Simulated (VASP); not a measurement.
# Li2Pd (C2) in VASP: notebook

One crystal, Li2Pd, is run at these levels: PBEsol; tasks: single point.

Everything below comes from runs of VASP 6.6.1. Logs are shortened: lines on timing, memory, paths and dates and some standing lists are left out, and cuts for length are marked.

**1. The cell of the first run**

The structure is monoclinic, space group C2 (No. 5). The conventional cell has a = 4.097 Å, b = 7.280 Å, c = 2.683 Å, α = 90.00°, β = 92.35°, γ = 90.00°. Around Li (site symmetry 2) lie 1 Li at 2.10 Å. Li (site symmetry 2) has 1 Li at 2.10 Å as nearest neighbours. Pd (site symmetry 2) has 8 Li at 2.48 to 2.83 Å and 2 Pd at 2.68 Å as nearest neighbours.

**2. Single point, PBEsol (strained and moved within a subgroup)**

The input, INCAR:

```
SYSTEM = Li2Pd
PREC     = Accurate       ! precision mode
ENCUT    = 520            ! plane-wave cutoff, eV
EDIFF    = 1E-6           ! SCF threshold, eV
ISMEAR   = 0              ! smearing method
SIGMA    = 0.1            ! smearing width, eV
LREAL    = .False.        ! projectors in reciprocal space
LASPH    = .True.         ! aspherical terms in the spheres
NELM     = 100            ! most SCF steps
ALGO     = Normal         ! electronic algorithm
ISIF     = 2              ! what is computed and relaxed
LWAVE    = .False.        ! write WAVECAR
LCHARG   = .False.        ! write CHGCAR
GGA      = PS             ! functional
NBANDS   = 15             ! bands
```

The input, KPOINTS:

```
Automatic mesh
0
Gamma
  10 10 14
  0 0 0
```

The input, POSCAR:

```
Li2Pd
1.0
    4.0962219497      0.0000000000     -0.0845340037
   -2.0481109749      3.6398947231      0.0422670018
   -0.0546380000      0.0000000000      2.6828350760
Li Pd
2 1
Direct
    0.3351877356      0.6703754712      0.5000000000
    0.6239465023      0.2478930046      0.5000000000
    0.0408657621      0.0817315242      0.0000000000
```

Potentials or basis: VASP PAW PBE potentials, release 64 (Li_sv, Pd).

The run is started by

```
$ cat potpaw_PBE.64/Li_sv/POTCAR potpaw_PBE.64/Pd/POTCAR > POTCAR
$ mpirun -np 1 vasp_std > vasp.out
```

OUTCAR:

```text
SYSTEM = Li2Pd
   PREC = Accurate
   ENCUT = 520
   EDIFF = 1E-6
   ISMEAR = 0
   LREAL = .False.
   LASPH = .True.
   NELM = 100
   ISIF = 2
   GGA = PS

 ion  position               nearest neighbor table
   1  0.335  0.670  0.500-   2 2.10   3 2.53   3 2.53   2 2.56   2 2.56   3 2.83   3 2.83   3 2.91
                             3 2.91
   2  0.624  0.248  0.500-   1 2.10   3 2.48   3 2.48   1 2.56   1 2.56   3 2.57   3 2.57
   3  0.041  0.082  0.000-   2 2.48   2 2.48   1 2.53   1 2.53   2 2.57   2 2.57   1 2.83   1 2.83
                             1 2.91   1 2.91

  LATTYP: Found a base centered monoclinic cell.
 ALAT       =     4.0970941238
 B/A-ratio  =     1.7768177216
 C/A-ratio  =     0.6549499010
 COS(beta)  =    -0.0409856081

  Lattice vectors:

 A1 = (   2.0481109749,  -3.6398947231,  -0.0422670018)
 A2 = (   2.0481109748,   3.6398947231,  -0.0422670019)
 A3 = (  -0.0546380000,   0.0000000000,   2.6828350760)

Analysis of symmetry for initial positions (statically):
=====================================================================
 Subroutine PRICEL returns:
 Original cell was already a primitive cell.

 Routine SETGRP: Setting up the symmetry group for a
 base centered monoclinic supercell.

 Subroutine GETGRP returns: Found  2 space group operations
 (whereof  2 operations were pure point group operations)
 out of a pool of  4 trial point group operations.

The static configuration has the point symmetry C_2 .

Analysis of symmetry for dynamics (positions and initial velocities):
=====================================================================
 Subroutine PRICEL returns:
 Original cell was already a primitive cell.

 Routine SETGRP: Setting up the symmetry group for a
 base centered monoclinic supercell.

 Subroutine GETGRP returns: Found  2 space group operations
 (whereof  2 operations were pure point group operations)
 out of a pool of  4 trial point group operations.

The dynamic configuration has the point symmetry C_2 .

 Subroutine INISYM returns: Found  2 space group operations
 (whereof  2 operations are pure point group operations),
 and found     1 'primitive' translations

----------------------------------------------------------------------------------------

                                     Primitive cell

  volume of cell :      39.9838

  direct lattice vectors                    reciprocal lattice vectors
     4.096221950  0.000000000 -0.084534004     0.244230044  0.137366610  0.004973933
    -2.048110975  3.639894723  0.042267002     0.000000000  0.274733221  0.000000000
    -0.054638000  0.000000000  2.682835076     0.007695495  0.000000000  0.372896745

  length of vectors
     4.097094124  4.176766532  2.683391391     0.280254598  0.274733221  0.372976142

  position of ions in fractional coordinates (direct lattice)
     0.335187736  0.670375471  0.500000000
     0.623946502  0.247893005  0.500000000
     0.040865762  0.081731524  0.000000000

  ion indices of the primitive-cell ions
   primitive index   ion index
                 1           1
                 2           2
                 3           3

----------------------------------------------------------------------------------------

 KPOINTS: Automatic mesh

Automatic generation of k-mesh.
 Grid dimensions read from file:
 generate k-points for:   10   10   14

 Generating k-lattice:

  Cartesian coordinates                     Fractional coordinates (reciprocal lattice)
     0.024423004  0.013736661  0.000497393     0.100000000  0.000000000  0.000000000
     0.000000000  0.027473322  0.000000000     0.000000000  0.100000000  0.000000000
     0.000549678  0.000000000  0.026635482     0.000000000  0.000000000  0.071428571

  Length of vectors
     0.028025460  0.027473322  0.026641153

  Shift w.r.t. Gamma in fractional coordinates (k-lattice)
     0.000000000  0.000000000  0.000000000

 Subroutine IBZKPT returns following result:
 ===========================================

 Found    392 irreducible k-points:

 Following reciprocal coordinates:
            Coordinates               Weight
  0.000000  0.000000  0.000000      1.000000
  0.100000  0.000000 -0.000000      4.000000
  0.200000  0.000000 -0.000000      4.000000
  0.300000  0.000000  0.000000      4.000000
  0.400000  0.000000  0.000000      4.000000
  0.500000 -0.000000 -0.000000      2.000000
[... 16 lines left out ...]
  0.000000  0.300000  0.000000      2.000000
  0.100000  0.300000 -0.000000      4.000000
 [... further k-points ...]
   k-points           NKPTS =    392   k-points in BZ     NKDIM =    392   number of bands    NBANDS=     15
   number of dos      NEDOS =    301   number of ions     NIONS =      3
   total plane-waves  NPLWV =  19200
   dimension x,y,z NGX =    30 NGY =   32 NGZ =   20
   dimension x,y,z NGXF=    60 NGYF=   64 NGZF=   40
   ions per type =               2   1
   NGX,Y,Z   is equivalent  to a cutoff of  12.17, 12.74, 12.39 a.u.
   NGXF,Y,Z  is equivalent  to a cutoff of  24.35, 25.47, 24.78 a.u.
 SYSTEM =  Li2Pd
   PREC   = accura    normal or accurate (medium, high low for compatibility)
   ISTART =      0    job   : 0-new  1-cont  2-samecut
   ICHARG =      2    charge: 1-file 2-atom 10-const
   ISPIN  =      1    spin polarized calculation?
   LNONCOLLINEAR =      F non collinear calculations
   LSORBIT =      F    spin-orbit coupling
   LASPH  =      T    aspherical Exc in radial PAW
   ENCUT  =  520.0 eV  38.22 Ry    6.18 a.u.   7.62  7.77  4.99*2*pi/ulx,y,z
   NELM   =    100;   NELMIN=  2; NELMDL= -5     # of ELM steps
   EDIFF  = 0.1E-05   stopping-criterion for ELM
   LREAL  =      F    real-space projection
   EDIFFG = 0.1E-04   stopping-criterion for IOM
   NSW    =      0    number of steps for IOM
   IBRION =     -1    ionic relax: 0-MD 1-quasi-New 2-CG
   NFREE  =      0    steps in history (QN), initial steepest desc. (CG)
   ISIF   =      2    stress and relaxation
   ISYM   =      2    0-nonsym 1-usesym 2-fastsym
   POTIM  = 0.5000    time-step for ionic-motion
   TEBEG  =    0.0;   TEEND  =   0.0 temperature during run
   PSTRESS=    0.0 pullay stress
   NELECT =      16.0000    total number of electrons
   NUPDOWN=      -1.0000    fix difference up-down
   EMIN   =  10.00;   EMAX   =-10.00  energy-range for DOS
   EFERMI =   0.00;   METHOD = LEGACY
   ISMEAR =     0;   SIGMA  =   0.10  broadening in eV -4-tet -1-fermi 0-gaus
   EFERMI_NEDOS =   21; number of points for ismear=-14 and -15
   IALGO  =     38    algorithm
   IMIX   =      4    mixing-type and parameters
     AMIX     =   0.40;   BMIX     =  1.00
     AMIX_MAG =   1.60;   BMIX_MAG =  1.00
  volume/ion in A,a.u.               =      13.33        89.94
  Fermi-wavevector in a.u.,A,eV,Ry     =   1.206388  2.279742 19.801530  1.455371
  Thomas-Fermi vector in A             =   2.342056
   LORBIT       =      0    0 simple, 1 ext, 2 COOP (PROOUT), +10 PAW based schemes
   GGA     = PS    functional components
   LHFCALC =     F    Hartree Fock is set to
   AEXX    =    0.0000 exact exchange contribution
   IVDW    =     0    specifies the selected vdW correction
   LEPSILON=     F    determine dielectric tensor
   LRPA    =     F    only Hartree local field effects (RPA)
 non-spin polarized calculation
 Gauss-broadening in eV      SIGMA  =   0.10
  energy-cutoff  :      520.00
  volume of cell :       39.98
 maximum number of plane-waves:      1098
   NGX = 15   NGY = 15   NGZ =  9

 number of electron      15.9999998 magnetization

 Free energy of the ion-electron system (eV)
  ---------------------------------------------------
  ext. energy  EPLUGINS =         0.00000000
  ---------------------------------------------------
  free energy    TOTEN  =       -10.50186135 eV

  energy without entropy =      -10.49556571  energy(sigma->0) =      -10.49871353

 E-fermi :   4.8639     XC(G=0): -10.1228

 val. band max:        4.8591421860   @ k =   0.5000   0.2000   0.1429
 cond. band min:       4.8651557143   @ k =   0.1000   0.4000   0.2143
 fundamental gap:      0.0060135283
 Fermi energy:         4.8639199908

 k-point     1 :       0.0000    0.0000    0.0000
  band No.  band energies     occupation
      1     -40.3671      2.00000
      2     -40.1945      2.00000
      3      -0.4662      2.00000
      4       0.8801      2.00000
      5       1.7516      2.00000
      6       1.8206      2.00000
      7       3.5467      2.00000
      8       3.6868      2.00000
      9       8.4429      0.00000
     10       8.4968      0.00000
     11      10.7602      0.00000
     12      11.3729      0.00000
     13      14.9756      0.00000
     14      15.2729      0.00000
     15      16.2999      0.00000

 k-point     2 :       0.1000    0.0000   -0.0000
  band No.  band energies     occupation
      1     -40.3653      2.00000
      2     -40.1962      2.00000
      3      -0.4010      2.00000
      4       0.9117      2.00000
      5       1.7233      2.00000
      6       1.8850      2.00000
      7       3.5367      2.00000
      8       3.6837      2.00000
      9       7.5485      0.00000
     10       8.6654      0.00000
     11      10.2840      0.00000
     12      12.4459      0.00000
     13      15.1323      0.00000
     14      15.6844      0.00000
     15      16.4529      0.00000

 k-point     3 :       0.2000    0.0000   -0.0000
  band No.  band energies     occupation
      1     -40.3602      2.00000
      2     -40.2008      2.00000
      3      -0.2342      2.00000
      4       1.0216      2.00000
      5       1.6940      2.00000
      6       2.0330      2.00000
      7       3.5103      2.00000
      8       3.6763      2.00000
      9       6.4464      0.00000
     10       7.7510      0.00000
     11      10.6611      0.00000
     12      13.7123      0.00000
     13      15.6032      0.00000
     14      16.8638      0.00000
     15      16.9017      0.00000
[... 343 lines left out ...]
 k-point    23 :       0.0000    0.3000    0.0000
  band No.  band energies     occupation
      1     -40.3437      2.00000
      2     -40.2178      2.00000
      3      -0.0180      2.00000
      4       1.1106      2.00000
      5       1.9081      2.00000
      6       2.2141      2.00000
      7       3.5360      2.00000
      8       3.6313      2.00000
      9       5.2480      0.00000
     10       6.5759      0.00000
     11      12.0835      0.00000
     12      14.4383      0.00000
     13      15.8926      0.00000
     14      17.4148      0.00000
     15      18.4479      0.00000

 k-point    24 :       0.1000    0.3000   -0.0000
  band No.  band energies     occupation
      1     -40.3377      2.00000
      2     -40.2236      2.00000
      3       0.0822      2.00000
      4       1.2282      2.00000
      5       1.9499      2.00000
      6       2.4472      2.00000
      7       3.5242      2.00000
      8       3.6225      2.00000
      9       4.6184      1.99948
     10       6.0523      0.00000
     11      12.5688      0.00000
     12      14.5468      0.00000
     13      16.7432      0.00000
     14      17.8786      0.00000
     15      18.9002      0.00000

 [... further k-points ...]
[... 5 lines left out ...]
  --------------------------------------------------------------------------------------
  -------------------------------------------------------------------------------------
  Total        0.7132331      2.0262791      0.5670995     -0.0000000     -0.0000000      0.2815162
  in kB       28.5797444     81.1944128     22.7240708     -0.0000000     -0.0000000     11.2805505
  external PRESSURE =      44.1660760 kB  Pullay stress =       0.0000000 kB

 VOLUME and BASIS-vectors are now :
 -----------------------------------------------------------------------------
  energy-cutoff  :      520.00
  volume of cell :       39.98
      direct lattice vectors                 reciprocal lattice vectors
     4.096221950  0.000000000 -0.084534004     0.244230044  0.137366610  0.004973933
    -2.048110975  3.639894723  0.042267002     0.000000000  0.274733221  0.000000000
    -0.054638000  0.000000000  2.682835076     0.007695495  0.000000000  0.372896745

 POSITION                                       TOTAL-FORCE (eV/Angst)
 -----------------------------------------------------------------------------------
     -0.02732      2.44010      1.34142         0.000000     -0.332131      0.000000
      2.02079      0.90230      1.29915        -0.000000      1.353899     -0.000000
     -0.00000      0.29749     -0.00000         0.000000     -1.021768      0.000000
 -----------------------------------------------------------------------------------
    total drift:                               -0.000013      0.000003     -0.000004

  FREE ENERGIE OF THE ION-ELECTRON SYSTEM (eV)
  ---------------------------------------------------
  free  energy   TOTEN  =       -10.5018613534 eV

  energy  without entropy=      -10.4955657086  energy(sigma->0) =      -10.49871353
```

Run time: 2.9 min. Hardware: 1 thread of Intel Xeon Platinum 8259CL at 2.50GHz (Skylake/Cascade Lake), shared host; peak memory 0.33 GiB.

What came out:

- Free energy: -10.5019 eV
- Largest force: 1.354 eV/Å
- Band gap on the k mesh: none (metal or under the smearing width)

Forces on the atoms (eV/Å):
```
Li   0.000 -0.332  0.000
Li   0.000  1.354  0.000
Pd   0.000 -1.022  0.000
```

Caveat: the cutoff is under 1.25 times the usual one of these potentials, so pressure, stress and relaxed cells hold a basis-set (Pulay) error; the PAW data sets were made with another functional, which shifts forces and pressure a little.

**3. Single point, PBEsol (all atoms moved at random, cell strained at random)**

The input, INCAR:

```
PREC = Accurate
ENCUT = 520
EDIFF = 1E-6
ISMEAR = 0
SIGMA = 0.1
LREAL = F
LASPH = T
NELM = 100
ALGO = Normal
ISIF = 2
LWAVE = F
LCHARG = T
GGA = PS
LELF = T
LVHAR = T
NBANDS = 15
```

The input, KPOINTS:

```
regular mesh
0
Gamma
  10 10 14
```

The input, POSCAR:

```
Li2Pd
1.0
    4.2630498060      0.0061287153     -0.0129337026
   -2.1262172799      3.6320718068     -0.0270626851
   -0.0083596140     -0.0250242040      2.7526351210
Li Pd
2 1
Direct
    0.3553756593      0.6741411989      0.4386763791
    0.6374853665      0.3334371462      0.5249203851
    0.0071413401     -0.0075783452      0.0364032358
```

Potentials or basis: VASP PAW PBE potentials, release 64 (Li_sv, Pd).

The run is started by

```
$ cat potpaw_PBE.64/Li_sv/POTCAR potpaw_PBE.64/Pd/POTCAR > POTCAR
$ mpirun -np 1 vasp_std > vasp.out
```

It took 3.7 min on 1 thread of Intel Xeon Platinum 8259CL at 2.50GHz (Skylake/Cascade Lake), shared host; peak memory 0.51 GiB.

Results (log left out):

| Property | Result |
| --- | --- |
| Free energy | -10.7874 eV |
| Largest force | 0.618 eV/Å |
| Band gap on the k mesh | none (metal or under the smearing width) |

Forces on the atoms (eV/Å):
```
Li  -0.452 -0.083  0.058
Li   0.595  0.028  0.167
Pd  -0.143  0.055 -0.226
```

Levels at points of the mesh, in eV from the Fermi level:
```tsv
k point	band 5	band 6	band 7	band 8	band 9	band 10	band 11	band 12
(0.00, 0.00, 0.00)	-2.93	-2.85	-1.16	-1.08	3.80	4.55	5.24	5.94
(0.50, 0.00, 0.00)	-2.15	-1.89	-1.65	-1.25	-1.10	0.91	7.02	11.78
(0.00, 0.50, 0.00)	-2.16	-1.73	-1.64	-1.23	-1.12	0.84	6.68	12.17
(0.50, 0.50, 0.00)	-2.17	-1.71	-1.66	-1.20	-1.15	0.95	6.94	12.37
(0.00, 0.00, 0.50)	-3.00	-2.12	-2.10	0.49	1.69	6.24	7.03	7.46
(0.50, 0.00, 0.50)	-2.43	-1.78	-1.20	0.39	1.27	3.88	6.42	6.64
(0.00, 0.50, 0.50)	-2.54	-1.78	-1.14	0.74	1.33	3.61	6.55	6.62
(0.50, 0.50, 0.50)	-2.63	-1.78	-1.14	0.78	1.47	3.47	6.25	6.75
```

Caveat: the cutoff is under 1.25 times the usual one of these potentials, so pressure, stress and relaxed cells hold a basis-set (Pulay) error; the PAW data sets were made with another functional, which shifts forces and pressure a little.
